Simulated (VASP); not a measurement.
# YbGe2Rh2 in VASP: single point with r2SCAN

Aim: the single point of YbGe2Rh2 with r2SCAN.

All numbers are computed with VASP 6.6.1; they aren't measurements. Logs are shortened: lines on timing, memory, paths and dates and some standing lists are left out, and cuts for length are marked.

## 1. The cell of the first run

The typed cell holds 5 atoms: a = 4.126 Å, b = 4.126 Å, c = 5.913 Å, α = 69.58°, β = 69.58°, γ = 90.00°.

## 2. Single point, r2SCAN

File POSCAR:

```
YbGe2Rh2
1.0
    0.0000015569      4.1261634670     -0.0000620852
    4.1261674538      0.0000015569     -0.0000120330
    2.0630994132      2.0631594306     -5.1431525963
Ge Yb Rh
2 1 2
Direct
    0.3770840878      0.3764830866      0.2476017475
    0.6254908302      0.6248951256      0.7507757325
    0.0012858386      0.0006878748     -0.0008111101
    0.7512867877      0.2506906664      0.4991888904
    0.2512925387      0.7506894511      0.4991887356
```

File INCAR.step1:

```
PREC = Accurate ; ENCUT = 520
ISMEAR = -1 ; SIGMA = 0.1
LREAL = False ; LASPH = True
NELM = 80 ; NBANDS = 49
ISYM = 0 ; GGA = PE
ALGO = Normal ; EDIFF = 1E-4
LWAVE = True ; LCHARG = False
```

File INCAR.step2:

```
PREC = Accurate ; ENCUT = 520
EDIFF = 1E-6 ; ISMEAR = -1
SIGMA = 0.1 ; LREAL = False
LASPH = True ; NELM = 80
ALGO = Normal ; ISIF = 2
LWAVE = False ; LCHARG = True
METAGGA = R2SCAN ; LMIXTAU = True
LELF = True ; LVHAR = True
NBANDS = 49 ; ISYM = 0
ISTART = 1
```

File KPOINTS:

```
regular mesh
0
Gamma
  5 5 5
```

Potentials or basis: VASP PAW PBE potentials, release 64 (Ge_d, Yb, Rh_pv).

Started as:

```sh
$ cat potpaw_PBE.64/Ge_d/POTCAR potpaw_PBE.64/Yb/POTCAR potpaw_PBE.64/Rh_pv/POTCAR > POTCAR
$ cp INCAR.step1 INCAR
$ mpirun -np 1 vasp_std > vasp.out
$ cp INCAR.step2 INCAR
$ mpirun -np 1 vasp_std > vasp.out
```

OUTCAR:

```text
PREC = Accurate
   ENCUT = 520
   EDIFF = 1E-6
   ISMEAR = -1
   LREAL = False
   LASPH = True
   NELM = 80
   ISIF = 2
   METAGGA = R2SCAN
   ISYM = 0
   ISTART = 1

 ion  position               nearest neighbor table
   1  0.377  0.376  0.248-   4 2.44   5 2.44   5 2.44   4 2.44   2 2.56   3 3.19   3 3.19   3 3.19
                             3 3.19
   2  0.625  0.625  0.751-   5 2.44   4 2.44   4 2.44   5 2.44   1 2.56   3 3.19   3 3.19   3 3.19
                             3 3.19
   3  0.001  0.001  0.999-   1 3.19   2 3.19   1 3.19   2 3.19   2 3.19   1 3.19   2 3.19   1 3.19
                             5 3.30   4 3.30   4 3.30   5 3.30   5 3.30   4 3.30   4 3.30   5 3.30
   4  0.751  0.251  0.499-   1 2.44   2 2.44   2 2.44   1 2.44   5 2.92   5 2.92   5 2.92   5 2.92
                             3 3.30   3 3.30   3 3.30   3 3.30
   5  0.251  0.751  0.499-   1 2.44   2 2.44   2 2.44   1 2.44   4 2.92   4 2.92   4 2.92   4 2.92
                             3 3.30   3 3.30   3 3.30   3 3.30

IMPORTANT INFORMATION: All symmetrisations will be switched off!
NOSYMM: (Re-)initialisation of all symmetry stuff for point group C_1.

----------------------------------------------------------------------------------------

                                     Primitive cell

  volume of cell :      87.5628

  direct lattice vectors                    reciprocal lattice vectors
     0.000001557  4.126163467 -0.000062085     0.000000192  0.242357348  0.097220962
     4.126167454  0.000001557 -0.000012033     0.242355935  0.000001371  0.097218040
     2.063099413  2.063159431 -5.143152596    -0.000000567 -0.000002926 -0.194434675

  length of vectors
     4.126163467  4.126167454  5.913123088     0.261130235  0.261127835  0.194434675

  position of ions in fractional coordinates (direct lattice)
     0.377084088  0.376483087  0.247601747
     0.625490830  0.624895126  0.750775733
     0.001285839  0.000687875  0.999188890
     0.751286788  0.250690666  0.499188890
     0.251292539  0.750689451  0.499188736

  ion indices of the primitive-cell ions
   primitive index   ion index
                 1           1
                 2           2
                 3           3
                 4           4
                 5           5

----------------------------------------------------------------------------------------

 KPOINTS: regular mesh

Automatic generation of k-mesh.
 Grid dimensions read from file:
 generate k-points for:    5    5    5

 Generating k-lattice:

  Cartesian coordinates                     Fractional coordinates (reciprocal lattice)
     0.000000038  0.048471470  0.019444192     0.200000000 -0.000000000 -0.000000000
     0.048471187  0.000000274  0.019443608    -0.000000000  0.200000000 -0.000000000
    -0.000000113 -0.000000585 -0.038886935    -0.000000000  0.000000000  0.200000000

  Length of vectors
     0.052226047  0.052225567  0.038886935

  Shift w.r.t. Gamma in fractional coordinates (k-lattice)
     0.000000000  0.000000000  0.000000000

 Subroutine IBZKPT returns following result:
 ===========================================

 Found     63 irreducible k-points:

 Following reciprocal coordinates:
            Coordinates               Weight
  0.000000  0.000000  0.000000      1.000000
  0.200000  0.000000  0.000000      2.000000
  0.000000  0.200000  0.000000      2.000000
 -0.200000  0.000000 -0.200000      2.000000
 -0.000000 -0.200000 -0.200000      2.000000
  0.400000  0.000000  0.000000      2.000000
[... 16 lines left out ...]
 -0.200000 -0.400000 -0.200000      2.000000
  0.400000 -0.200000  0.200000      2.000000
 [... further k-points ...]
   k-points           NKPTS =     63   k-points in BZ     NKDIM =     63   number of bands    NBANDS=     49
   number of dos      NEDOS =    301   number of ions     NIONS =      5
   total plane-waves  NPLWV =  49152
   dimension x,y,z NGX =    32 NGY =   32 NGZ =   48
   dimension x,y,z NGXF=    64 NGYF=   64 NGZF=   96
   ions per type =               2   1   2
   NGX,Y,Z   is equivalent  to a cutoff of  12.89, 12.89, 13.50 a.u.
   NGXF,Y,Z  is equivalent  to a cutoff of  25.79, 25.79, 26.99 a.u.
 SYSTEM =  unknown system
   PREC   = accura    normal or accurate (medium, high low for compatibility)
   ISTART =      1    job   : 0-new  1-cont  2-samecut
   ICHARG =      0    charge: 1-file 2-atom 10-const
   ISPIN  =      1    spin polarized calculation?
   LNONCOLLINEAR =      F non collinear calculations
   LSORBIT =      F    spin-orbit coupling
   LASPH  =      T    aspherical Exc in radial PAW
   ENCUT  =  520.0 eV  38.22 Ry    6.18 a.u.   7.67  7.67 10.99*2*pi/ulx,y,z
   NELM   =     80;   NELMIN=  2; NELMDL=  0     # of ELM steps
   EDIFF  = 0.1E-05   stopping-criterion for ELM
   LREAL  =      F    real-space projection
   EDIFFG = 0.1E-04   stopping-criterion for IOM
   NSW    =      0    number of steps for IOM
   IBRION =     -1    ionic relax: 0-MD 1-quasi-New 2-CG
   NFREE  =      0    steps in history (QN), initial steepest desc. (CG)
   ISIF   =      2    stress and relaxation
   ISYM   =      0    0-nonsym 1-usesym 2-fastsym
   POTIM  = 0.5000    time-step for ionic-motion
   TEBEG  =    0.0;   TEEND  =   0.0 temperature during run
   PSTRESS=    0.0 pullay stress
   NELECT =      82.0000    total number of electrons
   NUPDOWN=      -1.0000    fix difference up-down
   EMIN   =  10.00;   EMAX   =-10.00  energy-range for DOS
   EFERMI =   0.00;   METHOD = LEGACY
   ISMEAR =    -1;   SIGMA  =   0.10  broadening in eV -4-tet -1-fermi 0-gaus
   EFERMI_NEDOS =   21; number of points for ismear=-14 and -15
   IALGO  =     38    algorithm
   IMIX   =      4    mixing-type and parameters
     AMIX     =   0.40;   BMIX     =  1.00
     AMIX_MAG =   1.60;   BMIX_MAG =  1.00
  volume/ion in A,a.u.               =      17.51       118.18
  Fermi-wavevector in a.u.,A,eV,Ry     =   1.601670  3.026717 34.903644  2.565345
  Thomas-Fermi vector in A             =   2.698611
   LORBIT       =      0    0 simple, 1 ext, 2 COOP (PROOUT), +10 PAW based schemes
   METAGGA = R2SCAN    functional components
   LHFCALC =     F    Hartree Fock is set to
   AEXX    =    0.0000 exact exchange contribution
   IVDW    =     0    specifies the selected vdW correction
   LEPSILON=     F    determine dielectric tensor
   LRPA    =     F    only Hartree local field effects (RPA)
 non-spin polarized calculation
  energy-cutoff  :      520.00
  volume of cell :       87.56
 maximum number of plane-waves:      2376
   NGX = 15   NGY = 15   NGZ = 21

 number of electron      81.9999990 magnetization

 Free energy of the ion-electron system (eV)
  ---------------------------------------------------
  ext. energy  EPLUGINS =         0.00000000
  ---------------------------------------------------
  free energy    TOTEN  =      -116.17800964 eV

  energy without entropy =     -116.03483261  energy(sigma->0) =     -116.10642113

 E-fermi :   7.3912     XC(G=0): -13.2074

 val. band max:        7.3161776243   @ k =  -0.2000  -0.2000  -0.2000
 cond. band min:       7.4096014750   @ k =   0.0000  -0.0000   0.4000
 fundamental gap:      0.0934238507
 Fermi energy:         7.3912435813

 k-point     1 :       0.0000    0.0000    0.0000
  band No.  band energies     occupation
      1     -45.8815      2.00000
      2     -40.7290      2.00000
      3     -40.7290      2.00000
      4     -40.5552      2.00000
      5     -40.5552      2.00000
      6     -40.5403      2.00000
[... 41 lines left out ...]
     48      12.8334      0.00000
     49      13.8492      0.00000

 k-point     2 :       0.2000    0.0000    0.0000
  band No.  band energies     occupation
      1     -45.8811      2.00000
      2     -40.7137      2.00000
      3     -40.7125      2.00000
      4     -40.5731      2.00000
      5     -40.5719      2.00000
      6     -40.5362      2.00000
[... 41 lines left out ...]
     48      13.1620      0.00000
     49      13.5390      0.00000

 k-point     3 :       0.0000    0.2000    0.0000
  band No.  band energies     occupation
      1     -45.8811      2.00000
      2     -40.7137      2.00000
      3     -40.7125      2.00000
      4     -40.5731      2.00000
      5     -40.5719      2.00000
      6     -40.5362      2.00000
[... 41 lines left out ...]
     48      13.1620      0.00000
     49      13.5390      0.00000

 k-point     4 :      -0.2000    0.0000   -0.2000
  band No.  band energies     occupation
      1     -45.8811      2.00000
      2     -40.7137      2.00000
      3     -40.7125      2.00000
      4     -40.5731      2.00000
      5     -40.5719      2.00000
      6     -40.5362      2.00000
[... 977 lines left out ...]
     48      12.8282      0.00000
     49      13.3025      0.00000

 k-point    23 :      -0.2000   -0.4000   -0.2000
  band No.  band energies     occupation
      1     -45.8801      2.00000
      2     -40.7258      2.00000
      3     -40.6826      2.00000
      4     -40.6064      2.00000
      5     -40.5626      2.00000
      6     -40.5244      2.00000
[... 41 lines left out ...]
     48      12.8283      0.00000
     49      13.2264      0.00000

 k-point    24 :       0.4000   -0.2000    0.2000
  band No.  band energies     occupation
      1     -45.8801      2.00000
      2     -40.7258      2.00000
      3     -40.6826      2.00000
      4     -40.6064      2.00000
      5     -40.5626      2.00000
      6     -40.5244      2.00000
[... 41 lines left out ...]
     48      12.8283      0.00000
     49      13.2181      0.00000

 [... further k-points ...]

------------------------ aborting loop because EDIFF is reached ----------------------------------------

  FORCE on cell =-STRESS in cart. coord.  units (eV):
  Direction    XX          YY          ZZ          XY          YZ          ZX
  --------------------------------------------------------------------------------------
  -------------------------------------------------------------------------------------
  Total        0.2151326      0.2147596      0.1695098      0.0001487      0.0035360      0.0028399
  in kB        3.9363821      3.9295564      3.1016011      0.0027207      0.0646996      0.0519628
  external PRESSURE =       3.6558465 kB  Pullay stress =       0.0000000 kB

 VOLUME and BASIS-vectors are now :
 -----------------------------------------------------------------------------
  energy-cutoff  :      520.00
  volume of cell :       87.56
      direct lattice vectors                 reciprocal lattice vectors
     0.000001557  4.126163467 -0.000062085     0.000000192  0.242357348  0.097220962
     4.126167454  0.000001557 -0.000012033     0.242355935  0.000001371  0.097218040
     2.063099413  2.063159431 -5.143152596    -0.000000567 -0.000002926 -0.194434675

 POSITION                                       TOTAL-FORCE (eV/Angst)
 -----------------------------------------------------------------------------------
      2.06426      2.06675     -1.27348         0.003097      0.002381      0.043831
      4.12735      4.12985     -3.86140        -0.003108     -0.002886     -0.044016
      2.06426      2.06679     -5.13898         0.000624      0.002469      0.002605
      2.06427      4.12984     -2.56745        -0.000338     -0.000956     -0.001223
      4.12735      2.06678     -2.56743        -0.000275     -0.001008     -0.001197
 -----------------------------------------------------------------------------------
    total drift:                                0.001445      0.004680      0.007018

  FREE ENERGIE OF THE ION-ELECTRON SYSTEM (eV)
  ---------------------------------------------------
  free  energy   TOTEN  =      -116.1780096397 eV

  energy  without entropy=     -116.0348326117  energy(sigma->0) =     -116.10642113
```

It took 27 min on 1 thread of Intel Xeon (Emerald Rapids), shared host; peak memory 0.43 GiB.

Results:

| Quantity | Value |
| --- | --- |
| Free energy | -116.1780 eV |
| Pressure | 0.4 GPa |
| Largest force | 0.044 eV/Å |
| Band gap on the k mesh | zero (bands 41 and 42 overlap by 0.99 eV) |

Forces on the atoms (eV/Å):
```
Ge   0.003  0.002  0.044
Ge  -0.003 -0.003 -0.044
Yb   0.001  0.002  0.003
Rh   0.000 -0.001 -0.001
Rh   0.000 -0.001 -0.001
```

Stress tensor (GPa, compression positive):
```
0.39 0.00 0.01
0.00 0.39 0.01
0.01 0.01 0.31
```

Levels at points of the mesh, in eV from the Fermi level:
| k point | band 37 | band 38 | band 39 | band 40 | band 41 | band 42 | band 43 | band 44 | band 45 | band 46 |
| --- | --- | --- | --- | --- | --- | --- | --- | --- | --- | --- |
| (0.00, 0.00, 0.00) | -0.50 | -0.47 | -0.45 | -0.45 | -0.39 | 0.02 | 0.66 | 2.67 | 2.67 | 3.40 |

Caveat: the PAW data sets were made with another functional, which shifts forces and pressure a little; spin-orbit coupling is left out, which moves the levels of the heavy elements. Spin polarisation is off, so any magnetic state and its effect on volume and gap are missing.

The gap in the log of VASP goes by the Fermi energy; the results here count the filled bands.